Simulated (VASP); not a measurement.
A run of VASP 6.6.1 is set up as follows.

The input INCAR:

```
  PREC = Accurate
  ENCUT = 600
  EDIFF = 1E-7
  ISMEAR = 0
  SIGMA = 0.02
  LREAL = F
  LASPH = T
  NELM = 80
  ALGO = Normal
  ISIF = 3
  LWAVE = F
  LCHARG = F
  GGA = PS
  IBRION = 2
  NSW = 90
  EDIFFG = -0.005
```

KPOINTS

```
Automatic mesh
0
Gamma
  6 6 6
```

File POSCAR:

```
B2O3
1.0
    3.9086529600     -2.3092248100      0.0000000000
    3.9086529600      2.3092248100      0.0000000000
    0.0000000000      0.0000000000      4.1334285000
B O
4 6
Direct
    0.0055599300      0.3244487300      0.5677945300
    0.9944400700      0.6755512700      0.0677945300
    0.3244487300      0.0055599300      0.0677945300
    0.6755512700      0.9944400700      0.5677945300
    0.7548810700      0.2451189300      0.5001856300
    0.2451189300      0.7548810700      0.0001856300
    0.9211221900      0.6605230200      0.4184136500
    0.0788778100      0.3394769800      0.9184136500
    0.6605230200      0.9211221900      0.9184136500
    0.3394769800      0.0788778100      0.4184136500
```

Potentials or basis: VASP PAW PBE potentials, release 64 (B, O).

Run with:

```bash
$ cat potpaw_PBE.64/B/POTCAR potpaw_PBE.64/O/POTCAR > POTCAR
$ mpirun -np 1 vasp_std > vasp.out
```

Problem. Predict the band gap on the k mesh.

Solution. 8.42 eV, indirect (least direct gap 8.70 eV).

Problem. Estimate the relaxed volume.

Solution. 7.49 Å³/atom.

Forces on the atoms (eV/Å):
```
B    0.001 -0.003 -0.001
B   -0.001  0.003 -0.001
B    0.001  0.003 -0.001
B   -0.001 -0.003 -0.001
O    0.000  0.001  0.002
O    0.000 -0.001  0.002
O    0.000 -0.001  0.000
O    0.000  0.001  0.000
O    0.000  0.001  0.000
O    0.000 -0.001  0.000
```

Caveat: the PAW data sets were made with another functional, which shifts forces and pressure a little. As with any semilocal functional, this PBEsol gap is likely too small.

The PBEsol cell relaxation behind this (10 atoms in its input) took 11 min (wall time) on one MPI rank of AMD EPYC 7R13 (Zen 3). The host was shared with other jobs.
